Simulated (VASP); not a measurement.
**How k-mesh and smearing change a VASP run on GaCuSe2**

How sensitive are energy, pressure and forces of GaCuSe2 to the k-mesh and smearing? The series runs use PBEsol. The k-mesh tried: 2 2 2; 3 3 3; 4 4 4; 5 5 5; 7 7 7; 8 8 8; 10 10 10. The smearing tried: ISMEAR = -1, SIGMA = 0.01; ISMEAR = -1, SIGMA = 0.05; ISMEAR = -1, SIGMA = 0.1; ISMEAR = -1, SIGMA = 0.2; ISMEAR = -1, SIGMA = 0.5; ISMEAR = 2, SIGMA = 0.01; ISMEAR = 2, SIGMA = 0.05; ISMEAR = 2, SIGMA = 0.1; ISMEAR = 2, SIGMA = 0.2; ISMEAR = 2, SIGMA = 0.5; ISMEAR = -5. The start is a cell from a database of measured crystal structures.

Calculated with VASP 6.6.1; PBEsol; plane waves and PAW (Ga_d, Cu, Se).

Report form: the programs' logs are mostly left out.

### 1. The starting structure

The structure is tetragonal, space group I-42d (No. 122). The conventional cell has a = 5.619 Å, b = 5.619 Å, c = 11.026 Å, α = 90.00°, β = 90.00°, γ = 90.00°. Nearest to Ga lie 4 Se at 2.42 Å. Nearest to Cu lie 4 Se at 2.42 Å. Nearest to Se lie 2 Ga at 2.42 Å and 2 Cu at 2.42 Å. Farther neighbours and most contacts between anions are not listed.

Structure file:

```cif
data_structure
_symmetry_space_group_name_H-M 'P 1'
_symmetry_Int_Tables_number 1
_cell_length_a 6.7956
_cell_length_b 6.7956
_cell_length_c 6.7956
_cell_angle_alpha 131.158
_cell_angle_beta 131.158
_cell_angle_gamma 71.562
_cell_volume 174.07
loop_
_atom_site_label
_atom_site_type_symbol
_atom_site_fract_x
_atom_site_fract_y
_atom_site_fract_z
_atom_site_occupancy
Ga1 Ga 0.50000 0.50000 0.00000 1
Ga2 Ga 0.25000 0.75000 0.50000 1
Cu3 Cu 0.00000 0.00000 0.00000 1
Cu4 Cu 0.75000 0.25000 0.50000 1
Se5 Se 0.37500 0.37562 0.50062 1
Se6 Se 0.62438 0.12500 0.99938 1
Se7 Se 0.87500 0.87438 0.49938 1
Se8 Se 0.12562 0.62500 0.00062 1
```

### 2. K-mesh: 2 2 2

The sum over the zone converges with the mesh, fast for insulators and slowly for metals. PBEsol restores the gradient expansion of exchange and is tuned for the cells of solids.

INCAR reads:

```
SYSTEM = GaCuSe2
PREC = Accurate
ENCUT = 400
EDIFF = 1E-06
NELM = 100
ISMEAR = -1
SIGMA = 0.05
LREAL = .FALSE.
ALGO = Normal
GGA = PS
NBANDS = 44
LASPH = .TRUE.
LORBIT = 11
LWAVE = .FALSE.
LCHARG = .FALSE.
NCORE = 8
ISIF = 2
```

POSCAR reads:

```
GaCuSe2
1.0
   -2.8095500000      2.8095500000      5.5130000000
    2.8095500000     -2.8095500000      5.5130000000
    2.8095500000      2.8095500000     -5.5130000000
Ga Cu Se
2 2 4
Direct
    0.5000000000      0.5000000000      0.0000000000
    0.2500000000      0.7500000000      0.5000000000
    0.0000000000      0.0000000000      0.0000000000
    0.7500000000      0.2500000000      0.5000000000
    0.3750000000      0.3756200000      0.5006200000
    0.6243800000      0.1250000000      0.9993800000
    0.8750000000      0.8743800000      0.4993800000
    0.1256200000      0.6250000000      0.0006200000
```

KPOINTS reads:

```
Automatic mesh
0
Gamma
2 2 2
0 0 0
```

PAW data sets: Ga_d, Cu and Se (PBE family, release 64).

Started as:

```console
> mpirun -np 8 vasp_std
```

The job ended after 4.6 s (8 MPI ranks of Intel Xeon 6975P-C (Granite Rapids), shared host; peak memory 1.1 GiB; 26 s of CPU time).

The gap is read on the k-mesh alone, so it is an upper bound where the band edges lie off the mesh. Spin-orbit coupling is off here; it would split degenerate levels, and it lifts a valence top of Se p states by about 0.1 eV. The PAW data sets were made with PBE, which is usual practice but a small mismatch for other functionals.

This step gave:

- SCF cycles: 15
- electrons: 72
- bands: 44
- irreducible k-points: 4
- symmetry operations: 8
- free energy (TOTEN): -34.09 eV
- energy at zero smearing: -34.09 eV
- Fermi energy: 3.990 eV
- pressure: -0.5969 GPa
- metallic: no
- valence top at k: 0, 0, 0
- conduction bottom at k: 0, 0, 0
- least direct gap at k: 0, 0, 0
- gap on the k-mesh: 0.1767 eV
- least direct gap on the k-mesh: 0.1767 eV

The series starts at -4.2608 eV an atom and -0.60 GPa, after 15 cycles in 4.6 s.

### 3. K-mesh: 3 3 3

Changes to INCAR since step 2:

```diff
@@ -15,3 +15,4 @@
 LCHARG = .FALSE.
-NCORE = 8
+KPAR = 2
+NCORE = 4
 ISIF = 2
```

POSCAR is that of step 2.

KPOINTS reads:

```
Automatic mesh
0
Gamma
3 3 3
0 0 0
```

Started as:

```console
> mpirun -np 8 vasp_std
```

Wall time 6.8 s (8 MPI ranks); peak memory 1.5 GiB.

Against the run before the energy moves by -28.53 meV an atom and the pressure by -0.15 GPa, after 15 cycles in 6.8 s.

### 4. K-mesh: 4 4 4

Changes to INCAR since step 3:

```diff
@@ -15,4 +15,3 @@
 LCHARG = .FALSE.
-KPAR = 2
-NCORE = 4
+KPAR = 8
 ISIF = 2
```

POSCAR is that of step 3.

KPOINTS reads:

```
Automatic mesh
0
Gamma
4 4 4
0 0 0
```

Started as:

```console
> mpirun -np 8 vasp_std
```

It took 18 s on 8 MPI ranks; peak memory 2.8 GiB; 1.8 min of CPU time.

Against the run before the energy moves by -4.53 meV an atom and the pressure by -0.03 GPa, after 15 cycles in 18 s.

### 5. K-mesh: 5 5 5

INCAR is that of step 4.

POSCAR is that of step 4.

KPOINTS reads:

```
Automatic mesh
0
Gamma
5 5 5
0 0 0
```

Started as:

```console
> mpirun -np 8 vasp_std
```

Run time: 21 s. Hardware: 8 MPI ranks; peak memory 2.9 GiB.

Against the run before the energy moves by -0.92 meV an atom and the pressure by +0.03 GPa, after 15 cycles in 21 s.

### 6. K-mesh: 7 7 7

INCAR is that of step 5.

POSCAR is that of step 5.

KPOINTS reads:

```
Automatic mesh
0
Gamma
7 7 7
0 0 0
```

Started as:

```console
> mpirun -np 8 vasp_std
```

It took 35 s on 8 MPI ranks; peak memory 3.5 GiB; 3.7 min of CPU time.

Against the run before the energy moves by -0.38 meV an atom and the pressure by +0.01 GPa, after 16 cycles in 35 s.

### 7. K-mesh: 8 8 8

INCAR is that of step 6.

POSCAR is that of step 6.

KPOINTS reads:

```
Automatic mesh
0
Gamma
8 8 8
0 0 0
```

Started as:

```console
> mpirun -np 8 vasp_std
```

Elapsed: 51 s, on 8 MPI ranks; peak memory 4 GiB.

Against the run before the energy moves by -0.04 meV an atom while the pressure stays within 0.01 GPa, after 16 cycles in 51 s.

### 8. K-mesh: 10 10 10

INCAR is that of step 7.

POSCAR is that of step 7.

KPOINTS reads:

```
Automatic mesh
0
Gamma
10 10 10
0 0 0
```

Started as:

```console
> mpirun -np 8 vasp_std
```

It took 82 s on 8 MPI ranks; peak memory 5.2 GiB.

Against the run before the energy moves by -0.03 meV an atom while the pressure stays within 0.01 GPa, after 16 cycles in 82 s.

### 9. The k-mesh series as a table

This step: convergence of PBEsol results with the mesh; plane waves and PAW (VASP 6.6.1).

This step runs nothing: it gathers the runs above.

Differences are taken from the run with 10 10 10. Results of the series, by row:

| setting | status | energy less the reference (meV/atom) | pressure (GPa) | largest force difference (meV/Å) | gap (eV) | SCF cycles | wall time (s) |
| --- | --- | --- | --- | --- | --- | --- | --- |
| 2 2 2 | converged | 34.43 | -0.5969 | 47.98 | 0.1767 | 15 | 4.6 |
| 3 3 3 | converged | 5.906 | -0.7432 | 18.95 | 0.1775 | 15 | 6.8 |
| 4 4 4 | converged | 1.374 | -0.773 | 6.245 | 0.1798 | 15 | 17.6 |
| 5 5 5 | converged | 0.4512 | -0.7474 | 1.821 | 0.1807 | 15 | 21 |
| 7 7 7 | converged | 0.07 | -0.7386 | 0.335 | 0.1812 | 16 | 35 |
| 8 8 8 | converged | 0.03256 | -0.7397 | 0.083 | 0.1812 | 16 | 51 |
| 10 10 10 | converged | 0 | -0.7381 | 0 | 0.1812 | 16 | 82 |

### 10. Smearing: ISMEAR = -1, SIGMA = 0.01

This step: PBEsol; plane waves and PAW (Ga_d, Cu, Se) (VASP 6.6.1).

With a gap, smearing should do nothing until its tail reaches across the gap.

Changes to INCAR since step 8:

```diff
@@ -6,3 +6,3 @@
 ISMEAR = -1
-SIGMA = 0.05
+SIGMA = 0.01
 LREAL = .FALSE.
```

POSCAR is that of step 8.

KPOINTS reads:

```
Automatic mesh
0
Gamma
6 6 6
0 0 0
```

Started as:

```console
> mpirun -np 8 vasp_std
```

It took 32 s on 8 MPI ranks; peak memory 3.2 GiB.

This step gave:

```
SCF cycles                     : 15
irreducible k-points           : 30
Fermi energy                   : 3.977 eV
pressure                       : -0.7473 GPa
gap on the k-mesh              : 0.1803 eV
least direct gap on the k-mesh : 0.1803 eV
```

The series starts at -4.2951 eV an atom and -0.75 GPa, after 15 cycles in 32 s. The entropy term T·S comes to 0.00 meV an atom in size.

### 11. Smearing: ISMEAR = -1, SIGMA = 0.05

Changes to INCAR since step 10:

```diff
@@ -6,3 +6,3 @@
 ISMEAR = -1
-SIGMA = 0.01
+SIGMA = 0.05
 LREAL = .FALSE.
```

POSCAR is that of step 10.

KPOINTS is that of step 10.

Started as:

```console
> mpirun -np 8 vasp_std
```

Elapsed: 36 s, on 8 MPI ranks; peak memory 3.3 GiB; 3.7 min of CPU time.

Against the run before the energy at zero width moves by +0.02 meV an atom and the pressure by -0.01 GPa, after 16 cycles in 36 s. The entropy term T·S comes to 0.08 meV an atom in size.

### 12. Smearing: ISMEAR = -1, SIGMA = 0.1

Changes to INCAR since step 11:

```diff
@@ -6,3 +6,3 @@
 ISMEAR = -1
-SIGMA = 0.05
+SIGMA = 0.1
 LREAL = .FALSE.
```

POSCAR is that of step 11.

KPOINTS is that of step 11.

Started as:

```console
> mpirun -np 8 vasp_std
```

Wall time 32 s (8 MPI ranks); peak memory 3.2 GiB; 3.3 min of CPU time.

Against the run before the energy at zero width moves by +0.04 meV an atom and the pressure by +0.04 GPa, after 16 cycles in 32 s. The entropy term T·S comes to 0.51 meV an atom in size.

### 13. Smearing: ISMEAR = -1, SIGMA = 0.2

Changes to INCAR since step 12:

```diff
@@ -6,3 +6,3 @@
 ISMEAR = -1
-SIGMA = 0.1
+SIGMA = 0.2
 LREAL = .FALSE.
```

POSCAR is that of step 12.

KPOINTS is that of step 12.

Started as:

```console
> mpirun -np 8 vasp_std
```

Wall time 29 s (8 MPI ranks); peak memory 3.2 GiB.

Against the run before the energy at zero width moves by +1.32 meV an atom and the pressure by +0.03 GPa, after 15 cycles in 29 s. The entropy term T·S comes to 5.63 meV an atom in size.

### 14. Smearing: ISMEAR = -1, SIGMA = 0.5

Changes to INCAR since step 13:

```diff
@@ -6,3 +6,3 @@
 ISMEAR = -1
-SIGMA = 0.2
+SIGMA = 0.5
 LREAL = .FALSE.
```

POSCAR is that of step 13.

KPOINTS is that of step 13.

Started as:

```console
> mpirun -np 8 vasp_std
```

It took 32 s on 8 MPI ranks; peak memory 3.2 GiB; 3.3 min of CPU time.

Against the run before the energy at zero width moves by +37.66 meV an atom and the pressure by +1.50 GPa, after 15 cycles in 32 s. The entropy term T·S comes to 187.74 meV an atom in size.

### 15. Smearing: ISMEAR = 2, SIGMA = 0.01

Changes to INCAR since step 14:

```diff
@@ -5,4 +5,4 @@
 NELM = 100
-ISMEAR = -1
-SIGMA = 0.5
+ISMEAR = 2
+SIGMA = 0.01
 LREAL = .FALSE.
```

POSCAR is that of step 14.

KPOINTS is that of step 14.

Started as:

```console
> mpirun -np 8 vasp_std
```

Elapsed: 32 s, on 8 MPI ranks; peak memory 3.2 GiB; 3.3 min of CPU time.

Methfessel-Paxton smearing is not meant for a cell with a gap.

Against the first of the series the energy at zero width stays within 0.01 meV an atom and the pressure within 0.01 GPa, after 15 cycles in 32 s. The entropy term T·S comes to 0.00 meV an atom in size.

### 16. Smearing: ISMEAR = 2, SIGMA = 0.05

Changes to INCAR since step 15:

```diff
@@ -6,3 +6,3 @@
 ISMEAR = 2
-SIGMA = 0.01
+SIGMA = 0.05
 LREAL = .FALSE.
```

POSCAR is that of step 15.

KPOINTS is that of step 15.

Started as:

```console
> mpirun -np 8 vasp_std
```

Run time: 32 s. Hardware: 8 MPI ranks; peak memory 3.2 GiB.

Against the run before the energy at zero width stays within 0.01 meV an atom and the pressure within 0.01 GPa, after 15 cycles in 32 s. The entropy term T·S comes to 0.00 meV an atom in size.

### 17. Smearing: ISMEAR = 2, SIGMA = 0.1

Changes to INCAR since step 16:

```diff
@@ -6,3 +6,3 @@
 ISMEAR = 2
-SIGMA = 0.05
+SIGMA = 0.1
 LREAL = .FALSE.
```

POSCAR is that of step 16.

KPOINTS is that of step 16.

Started as:

```console
> mpirun -np 8 vasp_std
```

Wall time 32 s (8 MPI ranks); peak memory 3.2 GiB.

Against the run before the energy at zero width stays within 0.01 meV an atom and the pressure within 0.01 GPa, after 15 cycles in 32 s. The entropy term T·S comes to 0.00 meV an atom in size.

### 18. Smearing: ISMEAR = 2, SIGMA = 0.2

Changes to INCAR since step 17:

```diff
@@ -6,3 +6,3 @@
 ISMEAR = 2
-SIGMA = 0.1
+SIGMA = 0.2
 LREAL = .FALSE.
```

POSCAR is that of step 17.

KPOINTS is that of step 17.

Started as:

```console
> mpirun -np 8 vasp_std
```

Wall time 31 s (8 MPI ranks); peak memory 3.2 GiB; 3.2 min of CPU time.

Against the run before the energy at zero width stays within 0.01 meV an atom and the pressure within 0.01 GPa, after 15 cycles in 31 s. The entropy term T·S comes to 0.04 meV an atom in size.

### 19. Smearing: ISMEAR = 2, SIGMA = 0.5

Changes to INCAR since step 18:

```diff
@@ -6,3 +6,3 @@
 ISMEAR = 2
-SIGMA = 0.2
+SIGMA = 0.5
 LREAL = .FALSE.
```

POSCAR is that of step 18.

KPOINTS is that of step 18.

Started as:

```console
> mpirun -np 8 vasp_std
```

Elapsed: 30 s, on 8 MPI ranks; peak memory 3.2 GiB.

Against the run before the energy at zero width moves by +0.25 meV an atom and the pressure by -0.05 GPa, after 15 cycles in 30 s. The entropy term T·S comes to 4.61 meV an atom in size.

### 20. Smearing: ISMEAR = -5

Changes to INCAR since step 19:

```diff
@@ -5,4 +5,4 @@
 NELM = 100
-ISMEAR = 2
-SIGMA = 0.5
+ISMEAR = -5
+SIGMA = 0.05
 LREAL = .FALSE.
```

POSCAR is that of step 19.

KPOINTS is that of step 19.

Started as:

```console
> mpirun -np 8 vasp_std
```

Wall time 30 s (8 MPI ranks); peak memory 3.2 GiB.

Against the first of the series the energy at zero width stays within 0.01 meV an atom and the pressure within 0.01 GPa, after 15 cycles in 30 s.

### 21. The smearing series as a table

This step: convergence of PBEsol results with the smearing; plane waves and PAW (VASP 6.6.1).

This step runs nothing: it gathers the runs above.

Differences are taken from the run with ISMEAR = -1, SIGMA = 0.01. Results of the series, by row:

```csv
setting,status,energy less the reference (meV/atom),pressure (GPa),largest force difference (meV/Å),gap (eV),SCF cycles,wall time (s)
"ISMEAR = -1, SIGMA = 0.01",converged,0,-0.7473,0,0.1803,15,32
"ISMEAR = -1, SIGMA = 0.05",converged,0.01774,-0.7563,0.963,0.1811,16,36
"ISMEAR = -1, SIGMA = 0.1",converged,0.05661,-0.721,2.623,0.1826,16,32
"ISMEAR = -1, SIGMA = 0.2",converged,1.381,-0.6949,10.83,0.1886,15,29
"ISMEAR = -1, SIGMA = 0.5",converged,39.04,0.8048,146.6,0.3208,15,32
"ISMEAR = 2, SIGMA = 0.01",converged,-1.13e-5,-0.7473,0.001,0.1803,15,32
"ISMEAR = 2, SIGMA = 0.05",converged,0.001225,-0.7472,0,0.1803,15,32
"ISMEAR = 2, SIGMA = 0.1",converged,0.00249,-0.7477,0.111,0.1802,15,32
"ISMEAR = 2, SIGMA = 0.2",converged,0.005032,-0.7482,0.368,0.1807,15,31
"ISMEAR = 2, SIGMA = 0.5",converged,0.2568,-0.8013,15.25,0.1788,15,30
ISMEAR = -5,converged,-1.13e-5,-0.7473,0.001,0.1803,15,30
```

### 22. Results

```json
{
 "k-mesh from which the energy stays within 10 meV/atom of the reference": "3 3 3",
 "k-mesh from which the energy stays within 1 meV/atom of the reference": "5 5 5",
 "k-mesh from which the pressure stays within 0.2 GPa of the reference": "2 2 2",
 "spread of the pressure over the k-mesh": "0.176 GPa",
 "spread of the energy over the k-mesh": "34.4 meV/atom",
 "spread of the pressure over the smearing": "1.61 GPa",
 "spread of the energy over the smearing": "39.0 meV/atom"
}
```

What this shows: From 5 5 5 on, the energy stays within 1 meV an atom of the reference, at 26 % of its time. The pressure holds within 0.2 GPa from 2 2 2 on. The usual rule keeps the entropy term T·S under 1 meV an atom, which holds up to a width of 0.1 eV for Fermi-Dirac and 0.2 eV for second-order Methfessel-Paxton. Farthest in energy from the narrowest smearing lies ISMEAR = -1, SIGMA = 0.5 (+39.0 meV an atom, +1.55 GPa, 146.6 meV/Å in forces). Methfessel-Paxton smearing is made for metals and can give negative occupations at band edges. Differences are taken from the run with 10 10 10, which is itself not the exact limit. The run at 2 2 2 is over 30 meV an atom or 2 GPa off and describes the material poorly.

[Lines on the potential files, build, host, timing and source positions are cut from VASP's logs without a mark.]

[Logs are printed without paths, hosts, clocks, repeated set-up lines and the standing remarks that a program may print on its own settings, such as how far it seeks lower states.]

[Hosts, paths, dates, database ids (printed as entryN), source tags and the programs' standing remarks are cut or masked in the printed files.]

[A measured line is paired with the nearest computed mode of its activity, which favours agreement.]

[In band tables of VASP the shares of atoms and orbitals are scaled to a sum of 1 inside the atoms' spheres.]
